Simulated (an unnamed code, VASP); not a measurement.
## One calculation of YCu, two programs

Contents of INCAR:

```
PREC = Accurate
ENCUT = 600
EDIFF = 1E-6
ISMEAR = -1
SIGMA = 0.05
LREAL = False
LASPH = True
NELM = 100
ALGO = Normal
ISIF = 3
LWAVE = False
LCHARG = False
GGA = PE
IBRION = 2
NSW = 40
EDIFFG = -0.02
```

KPOINTS

```
regular mesh
0
Gamma
  8 8 8
```

The input POSCAR:

```
YCu
1.0
    3.4581153900      0.0000000000      0.0000000000
    0.0000000000      3.4581153900      0.0000000000
    0.0000000000      0.0000000000      3.4581153900
Y Cu
1 1
Direct
    0.0000000000      0.0000000000      0.0000000000
    0.5000000000      0.5000000000      0.5000000000
```

Contents of input.yaml:

```yaml
crystal:
  lattice:
    - [3.45811539, 0.0, 0.0]
    - [0.0, 3.45811539, 0.0]
    - [0.0, 0.0, 3.45811539]
  atoms:
    - { symbol: "Y", position: [0.0, 0.0, 0.0] }
    - { symbol: Cu, position: [0.5, 0.5, 0.5] }
hamiltonian:
  xc: pbe
  pseudopotentials: { kind: paw }
kpoints:
  mp_grid: { grid: [8, 8, 8] }
scf:
  occupations: { method: fermi_dirac, width: 0.05 }
output:
  forces: true
  stress: true
  eigenvalues: true
relax:
  f_tol: 0.01
  max_steps: 40
  cell: { stress_tol: 0.05 }
```

The cell comes from a database or a generator and needn't be the stable form of this composition.

Alike in both runs: task relaxation of cell and atoms; functional PBE; k mesh 8 × 8 × 8; occupations fermi-dirac, width 0.05 eV; no spin polarisation.

|  | VASP | unnamed code |
| --- | --- | --- |
| version | VASP 6.6.1 | unnamed code |
| potentials or method | VASP PAW PBE potentials, release 64 (Y_sv, Cu) | unnamed-code PAW |
| plane-wave cutoff (eV) | 600 | 420 |
| valence electrons in the cell | 22 | 30 |

The unnamed code gave:

```
gap on the k mesh at the Fermi level, each at its own relaxed structure (eV) : none
relaxed volume (Å³/atom)                                                     : 21.08
relaxed cell length with the largest relative difference (Å)                 : 3.481
energy change over the relaxation (meV/atom)                                 : -2
```

Question: What did VASP give for the same quantities?

Answer: gap on the k mesh at the Fermi level, each at its own relaxed structure (eV): none; relaxed volume (Å³/atom): 21.11; relaxed cell length with the largest relative difference (Å): 3.482; energy change over the relaxation (meV/atom): -2.

A gap of «none» marks a metal or a gap that the smearing closes. The two sets of potentials don't hold the same shells in valence.

Caveats: the plane-wave basis is chosen anew once the cell has moved, so the energies of steps on either side of that aren't comparable (unnamed code).

How long it took:

|  | VASP | unnamed code |
| --- | --- | --- |
| wall time | not given | 3.3 s |
| run on | 1 core | 2 threads |
| processor | Intel Xeon Platinum 8488C (Sapphire Rapids) | Arm Neoverse V2 |
| launch command | `mpirun -np 1 vasp_std > vasp.out` | `dft run input.yaml --threads 2 --pin off --max-ram 5632MiB --backend cpu --events-out ev --progress --plain --runs-dir out` |

Each time is that of a single run on a host shared with other jobs, which can slow it. The unnamed code's time covers its whole relaxation, of 4 steps. The unnamed code was a development build. These times show the scale of the cost.
